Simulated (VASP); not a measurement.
# Si (I4_1/amd) in VASP: further runs

Si is run at these levels: LDA, PBE, PBEsol; tasks: vibrations by perturbation theory, elastic constants.

Program: VASP 6.6.1. These are calculated values, not measurements. Logs are shortened: lines on timing, memory, paths and dates and some standing lists are left out, and cuts for length are marked.

### 1 The cell of the first run

It takes space group I4_1/amd (No. 141, tetragonal). Conventional cell: a = 4.743 Å, b = 4.743 Å, c = 2.659 Å, α = 90.00°, β = 90.00°, γ = 90.00°. Within 3.3 Å of Si (site symmetry -4m2) lie 10 Si at 2.46 to 3.10 Å.

### 2 Vibrations by perturbation theory, LDA

Contents of INCAR:

```
ALGO     = Normal         # electronic algorithm
EDIFF    = 1E-8           # SCF threshold, eV
ENCUT    = 520            # plane-wave cutoff, eV
GGA      = CA             # functional
IBRION   = 8              # ionic algorithm
ISIF     = 2              # what is computed and relaxed
ISMEAR   = -1             # smearing method
LASPH    = True           # aspherical terms in the spheres
LCHARG   = True           # write CHGCAR
LREAL    = False          # projectors in reciprocal space
LWAVE    = False          # write WAVECAR
NELM     = 60             # most SCF steps
NSW      = 1              # ionic steps
PREC     = Accurate       # precision mode
SIGMA    = 0.05           # smearing width, eV
```

Contents of KPOINTS:

```
k-points
0
Gamma
  8 8 8
```

Contents of POSCAR:

```
Si
1.0
   -2.3713723045      2.3713723045      1.3292653899
    2.3713723045     -2.3713723045      1.3292653899
    2.3713723045      2.3713723045     -1.3292653899
Si
2
Direct
    0.5000000000      0.5000000000      0.0000000000
    0.2500000000      0.7500000000      0.5000000000
```

Potentials or basis: VASP PAW LDA potentials, release 64 (Si).

The run is started by

```
> cat potpaw_LDA.64/Si/POTCAR > POTCAR
> mpirun -np 1 vasp_std > vasp.out
```

OUTCAR:

```text
EDIFF = 1E-8
   ENCUT = 520
   GGA = CA
   IBRION = 8
   ISIF = 2
   ISMEAR = -1
   LASPH = True
   LREAL = False
   NELM = 60
   NSW = 1
   PREC = Accurate

 ion  position               nearest neighbor table
   1  0.500  0.500  0.000-   2 2.46   2 2.46   2 2.46   2 2.46   2 3.10   2 3.10   2 3.10   2 3.10

   2  0.250  0.750  0.500-   1 2.46   1 2.46   1 2.46   1 2.46   1 3.10   1 3.10   1 3.10   1 3.10

  LATTYP: Found a body centered tetragonal cell.
 ALAT       =     4.7427446090
 C/A-ratio  =     0.5605468983

  Lattice vectors:

 A1 = (  -2.3713723045,   2.3713723045,   1.3292653899)
 A2 = (   2.3713723045,  -2.3713723045,   1.3292653899)
 A3 = (   2.3713723045,   2.3713723045,  -1.3292653899)

Analysis of symmetry for initial positions (statically):
=====================================================================
 Subroutine PRICEL returns:
 Original cell was already a primitive cell.

 Routine SETGRP: Setting up the symmetry group for a
 body centered tetragonal supercell.

 Subroutine GETGRP returns: Found 16 space group operations
 (whereof  8 operations were pure point group operations)
 out of a pool of 16 trial point group operations.

The static configuration has the point symmetry D_2d.
 The point group associated with its full space group is D_4h.

Analysis of symmetry for dynamics (positions and initial velocities):
=====================================================================
 Subroutine PRICEL returns:
 Original cell was already a primitive cell.

 Routine SETGRP: Setting up the symmetry group for a
 body centered tetragonal supercell.

 Subroutine GETGRP returns: Found 16 space group operations
 (whereof  8 operations were pure point group operations)
 out of a pool of 16 trial point group operations.

The dynamic configuration has the point symmetry D_2d.
 The point group associated with its full space group is D_4h.

 Subroutine INISYM returns: Found 16 space group operations
 (whereof  8 operations are pure point group operations),
 and found     1 'primitive' translations

[... 430 lines left out ...]
      direct lattice vectors                 reciprocal lattice vectors
    -2.371372304  2.371372304  1.329265390     0.000000000  0.210848376  0.376147610
     2.371372304 -2.371372304  1.329265390     0.210848376  0.000000000  0.376147610
     2.371372304  2.371372304 -1.329265390     0.210848376  0.210848376  0.000000000

 POSITION                                       TOTAL-FORCE (eV/Angst)
 -----------------------------------------------------------------------------------
      0.00000      0.00000      1.32927        -0.000000     -0.000000      0.000000
      2.37137     -0.00000      0.66463         0.000000      0.000000     -0.000000
 -----------------------------------------------------------------------------------
    total drift:                                0.000000      0.000000      0.000000

  FREE ENERGIE OF THE ION-ELECTRON SYSTEM (eV)
  ---------------------------------------------------
  free  energy   TOTEN  =       -11.4978765879 eV

  energy  without entropy=      -11.4886262333  energy(sigma->0) =      -11.49325141

[... ionic steps 2 to 3 ...]

--------------------------------------- Ionic step        4  -------------------------------------------

------------------------ aborting loop because EDIFF is reached ----------------------------------------

[... ionic steps 5 to 5 ...]

--------------------------------------- Ionic step        6  -------------------------------------------

 Free energy of the ion-electron system (eV)
  ---------------------------------------------------
  ---------------------------------------------------
  free energy    TOTEN  =        -0.00925955 eV

  energy without entropy =       -0.00925955

------------------------ aborting loop because EDIFF is reached ----------------------------------------

 INTERNAL STRAIN TENSOR  FOR ION    1  DIRECTION 3   (eV/Angst):
 -----------------------------------------------------------------------------
    -3.19611  0.00000  0.00000
     0.00000  3.18511  0.00000
     0.00000  0.00000  0.00638

 INTERNAL STRAIN TENSOR FOR ION    2 for displacements in x,y,z  (eV/Angst):
          X           Y           Z          XY          YZ          ZX
  --------------------------------------------------------------------------------
  x     0.00000     0.00000     0.00000     0.00000     0.00000    -0.51882
  y     0.00000     0.00000     0.00000     0.00000     0.65740     0.00000
  z     3.19061    -3.19061     0.00000     0.00000     0.00000     0.00000

 SECOND DERIVATIVES (NOT SYMMETRIZED)
 ------------------------------------
               1X          1Y          1Z          2X          2Y          2Z
  1X    -4.158881    0.000000    0.000000    4.158881    0.000000    0.000000
  1Y     0.000000   -4.158881    0.000000    0.000000    4.158881    0.000000
  1Z     0.000000    0.000000   -0.328589    0.000000    0.000000    0.328589
  2X     4.158881    0.000000    0.000000   -4.158881    0.000000    0.000000
  2Y     0.000000    4.158881    0.000000    0.000000   -4.158881    0.000000
  2Z     0.000000    0.000000    0.328589    0.000000    0.000000   -0.328589

 Eigenvectors and eigenvalues of the dynamical matrix
 ----------------------------------------------------

   1 f  =    8.507790 THz    53.456021 2PiTHz  283.789327 cm-1    35.185376 meV
             X         Y         Z           dx          dy          dz
      0.000000  0.000000  1.329265     0.000000    0.707107    0.000000
      2.371372 -0.000000  0.664633     0.000000   -0.707107   -0.000000
[... 16 lines left out ...]
   5 f  =    0.000000 THz     0.000000 2PiTHz    0.000000 cm-1     0.000000 meV
             X         Y         Z           dx          dy          dz
      0.000000  0.000000  1.329265     0.707107    0.000000    0.000000
      2.371372 -0.000000  0.664633     0.707107    0.000000    0.000000

   6 f/i=    0.000000 THz     0.000000 2PiTHz    0.000002 cm-1     0.000000 meV
             X         Y         Z           dx          dy          dz
      0.000000  0.000000  1.329265     0.000000    0.594447    0.382927
      2.371372 -0.000000  0.664633     0.000000    0.594447    0.382927

--------------------------------------------------------------------------------------------------------

 ELASTIC MODULI CONTR FROM IONIC RELAXATION (kBar)
 Direction    XX          YY          ZZ          XY          YZ          ZX
 --------------------------------------------------------------------------------
 XX       -1660.0952   1660.0952      0.0000      0.0000      0.0000     -0.0000
 YY        1660.0952  -1660.0952      0.0000      0.0000     -0.0000      0.0000
 ZZ           0.0000      0.0000      0.0000      0.0000      0.0000      0.0000
 XY           0.0000      0.0000      0.0000      0.0000      0.0000      0.0000
 YZ           0.0000     -0.0000      0.0000      0.0000     -5.5684     -0.0000
 ZX          -0.0000      0.0000      0.0000      0.0000     -0.0000     -3.4682
 --------------------------------------------------------------------------------
```

OSZICAR:

```text
N       E                     dE             d eps       ncg     rms          rms(c)
DAV:   1     0.312739326403E+01    0.31274E+01   -0.35198E+03   944   0.838E+02
DAV:   2    -0.113672082533E+02   -0.14495E+02   -0.13955E+02  1384   0.770E+01
DAV:   3    -0.115337889408E+02   -0.16658E+00   -0.16515E+00  1392   0.100E+01
DAV:   4    -0.115341499248E+02   -0.36098E-03   -0.36098E-03  1456   0.472E-01
[... 35 lines left out ...]
RMM:   6    -0.925914276252E-02   -0.10612E-05    0.51395E-09  2548   0.513E-04    0.219E-04
RMM:   7    -0.925960461991E-02   -0.46186E-06   -0.32654E-09  2604   0.157E-04    0.213E-05
RMM:   8    -0.925957816209E-02    0.26458E-07    0.31936E-09  2659   0.385E-05    0.150E-05
RMM:   9    -0.925955193051E-02    0.26232E-07    0.13217E-09  2705   0.170E-05    0.156E-06
RMM:  10    -0.925955288579E-02   -0.95528E-09    0.31032E-09  2168   0.634E-06    0.627E-07
 Linear response finished
```

It took 77 s on 1 thread of Intel Xeon Platinum 8259CL at 2.50GHz (Skylake/Cascade Lake), shared host; peak memory 0.19 GiB.

Results:

| Property | Result |
| --- | --- |
| Highest phonon frequency at Γ | 284 cm⁻¹ |

Phonon frequencies in cm⁻¹ (negative: imaginary):
| q point | frequencies |
| --- | --- |
| (0.000, 0.000, 0.000) | 0 0 0 80 284 284 |

### 3 Vibrations by perturbation theory, PBE

Contents of INCAR:

```
SYSTEM = Si
PREC = Accurate
ENCUT = 520
EDIFF = 1E-8
ISMEAR = -1
SIGMA = 0.05
LREAL = .False.
LASPH = .True.
NELM = 60
ALGO = Normal
ISIF = 2
LWAVE = .False.
LCHARG = .False.
GGA = PE
NBANDS = 11
IBRION = 8
NSW = 1
```

Contents of KPOINTS:

```
Automatic mesh
0
Gamma
  8 8 8
  0 0 0
```

POSCAR is that of step 2.

Potentials or basis: VASP PAW PBE potentials, release 64 (Si).

The run is started by

```
> cat potpaw_PBE.64/Si/POTCAR > POTCAR
> mpirun -np 1 vasp_std > vasp.out
```

OUTCAR:

```text
SYSTEM = Si
   PREC = Accurate
   ENCUT = 520
   EDIFF = 1E-8
   ISMEAR = -1
   LREAL = .False.
   LASPH = .True.
   NELM = 60
   ISIF = 2
   GGA = PE
   IBRION = 8
   NSW = 1

 ion  position               nearest neighbor table
   1  0.500  0.500  0.000-   2 2.46   2 2.46   2 2.46   2 2.46   2 3.10   2 3.10   2 3.10   2 3.10

   2  0.250  0.750  0.500-   1 2.46   1 2.46   1 2.46   1 2.46   1 3.10   1 3.10   1 3.10   1 3.10

  LATTYP: Found a body centered tetragonal cell.
 ALAT       =     4.7427446090
 C/A-ratio  =     0.5605468983

  Lattice vectors:

 A1 = (  -2.3713723045,   2.3713723045,   1.3292653899)
 A2 = (   2.3713723045,  -2.3713723045,   1.3292653899)
 A3 = (   2.3713723045,   2.3713723045,  -1.3292653899)

Analysis of symmetry for initial positions (statically):
=====================================================================
 Subroutine PRICEL returns:
 Original cell was already a primitive cell.

 Routine SETGRP: Setting up the symmetry group for a
 body centered tetragonal supercell.

 Subroutine GETGRP returns: Found 16 space group operations
 (whereof  8 operations were pure point group operations)
 out of a pool of 16 trial point group operations.

The static configuration has the point symmetry D_2d.
 The point group associated with its full space group is D_4h.

Analysis of symmetry for dynamics (positions and initial velocities):
=====================================================================
 Subroutine PRICEL returns:
 Original cell was already a primitive cell.

 Routine SETGRP: Setting up the symmetry group for a
 body centered tetragonal supercell.
[... 528 lines left out ...]
  free  energy   TOTEN  =       -10.2548440212 eV

  energy  without entropy=      -10.2457384362  energy(sigma->0) =      -10.25029123

[... ionic steps 2 to 3 ...]

--------------------------------------- Ionic step        4  -------------------------------------------

------------------------ aborting loop because EDIFF is reached ----------------------------------------

[... ionic steps 5 to 5 ...]

--------------------------------------- Ionic step        6  -------------------------------------------

 Free energy of the ion-electron system (eV)
  ---------------------------------------------------
  ---------------------------------------------------
  free energy    TOTEN  =        -0.00892073 eV

  energy without entropy =       -0.00892073

------------------------ aborting loop because EDIFF is reached ----------------------------------------

 INTERNAL STRAIN TENSOR  FOR ION    1  DIRECTION 3   (eV/Angst):
 -----------------------------------------------------------------------------
    -3.50295  0.00000  0.00000
     0.00000  3.49196  0.00000
     0.00000  0.00000  0.00639

 INTERNAL STRAIN TENSOR FOR ION    2 for displacements in x,y,z  (eV/Angst):
          X           Y           Z          XY          YZ          ZX
  --------------------------------------------------------------------------------
  x     0.00000     0.00000     0.00000     0.00000     0.00000    -0.21587
  y     0.00000     0.00000     0.00000     0.00000     0.34586     0.00000
  z     3.49746    -3.49746     0.00000     0.00000     0.00000     0.00000

 SECOND DERIVATIVES (NOT SYMMETRIZED)
 ------------------------------------
               1X          1Y          1Z          2X          2Y          2Z
  1X    -4.533149    0.000000    0.000000    4.533149    0.000000    0.000000
  1Y     0.000000   -4.533149    0.000000    0.000000    4.533149    0.000000
  1Z     0.000000    0.000000   -0.309376    0.000000    0.000000    0.309376
  2X     4.533149    0.000000    0.000000   -4.533149    0.000000    0.000000
  2Y     0.000000    4.533149    0.000000    0.000000   -4.533149    0.000000
  2Z     0.000000    0.000000    0.309376    0.000000    0.000000   -0.309376

 Eigenvectors and eigenvalues of the dynamical matrix
 ----------------------------------------------------

   1 f  =    8.882363 THz    55.809532 2PiTHz  296.283737 cm-1    36.734485 meV
             X         Y         Z           dx          dy          dz
      0.000000  0.000000  1.329265     0.000000   -0.707107    0.000000
      2.371372 -0.000000  0.664633     0.000000    0.707107    0.000000
[... 16 lines left out ...]
   5 f  =    0.000000 THz     0.000000 2PiTHz    0.000000 cm-1     0.000000 meV
             X         Y         Z           dx          dy          dz
      0.000000  0.000000  1.329265     0.000000    0.707107    0.000000
      2.371372 -0.000000  0.664633     0.000000    0.707107    0.000000

   6 f/i=    0.000000 THz     0.000000 2PiTHz    0.000001 cm-1     0.000000 meV
             X         Y         Z           dx          dy          dz
      0.000000  0.000000  1.329265     0.000000    0.000000    0.707107
      2.371372 -0.000000  0.664633     0.000000    0.000000    0.707107

--------------------------------------------------------------------------------------------------------

 ELASTIC MODULI CONTR FROM IONIC RELAXATION (kBar)
 Direction    XX          YY          ZZ          XY          YZ          ZX
 --------------------------------------------------------------------------------
 XX       -2118.6372   2118.6372      0.0000      0.0000     -0.0000      0.0000
 YY        2118.6372  -2118.6372      0.0000      0.0000      0.0000      0.0000
 ZZ           0.0000      0.0000      0.0000      0.0000      0.0000      0.0000
 XY           0.0000      0.0000      0.0000      0.0000      0.0000      0.0000
 YZ          -0.0000      0.0000      0.0000      0.0000     -1.4139      0.0000
 ZX           0.0000      0.0000      0.0000      0.0000      0.0000     -0.5508
 --------------------------------------------------------------------------------
```

OSZICAR:

```text
N       E                     dE             d eps       ncg     rms          rms(c)
DAV:   1     0.569962836280E+01    0.56996E+01   -0.33962E+03  1298   0.609E+02
DAV:   2    -0.982678940865E+01   -0.15526E+02   -0.14716E+02  1679   0.827E+01
DAV:   3    -0.102693713066E+02   -0.44258E+00   -0.44018E+00  1727   0.115E+01
[... 35 lines left out ...]
RMM:   4    -0.891874286752E-02   -0.30656E-04   -0.17414E-05  3361   0.237E-02    0.434E-03
RMM:   5    -0.891902130025E-02   -0.27843E-06   -0.18753E-07  3488   0.370E-03    0.407E-04
RMM:   6    -0.891998656062E-02   -0.96526E-06    0.27015E-08  3464   0.270E-04    0.229E-04
RMM:   7    -0.892076473551E-02   -0.77817E-06    0.62142E-09  3586   0.123E-04    0.211E-05
RMM:   8    -0.892071989373E-02    0.44842E-07   -0.15012E-09  3626   0.195E-05    0.135E-05
RMM:   9    -0.892072592162E-02   -0.60279E-08   -0.22056E-09  3715   0.109E-05    0.256E-06
 Linear response finished
```

stdout:

```text
POSCAR found type information on POSCAR Si
 POSCAR found :  1 types and       2 ions
 scaLAPACK will be used
 LDA part: xc-table for (Slater+PW92), standard interpolation
 POSCAR, INCAR and KPOINTS ok, starting setup
 FFT: planning ... GRIDC
 FFT: planning ... GRID_SOFT
 FFT: planning ... GRID
 WAVECAR not read
 entering main loop
 Linear response reoptimize wavefunctions to high precision
 Linear response DOF=           2
 Linear response progress:
 first order change of Fermi-energy   0.14855E-04
 force on displaced ion       1 direction 1 :  -4.533   0.000  -0.000
 Linear response progress:
 first order change of Fermi-energy  -0.75182E-04
 force on displaced ion       1 direction 3 :  -0.000   0.000  -0.309
 Linear response finished
```

Wall time 97 s (1 thread of Intel Xeon Platinum 8259CL at 2.50GHz (Skylake/Cascade Lake), shared host); peak memory 0.23 GiB.

What came out:

| Property | Result |
| --- | --- |
| Highest phonon frequency at Γ | 296 cm⁻¹ |

Phonon frequencies in cm⁻¹ (negative: imaginary):
| q point | frequencies |
| --- | --- |
| (0.000, 0.000, 0.000) | 0 0 0 77 296 296 |

Caveat: the cell wasn't relaxed at this level first, which shifts response properties.

(Part 1 of 2 ends here.)
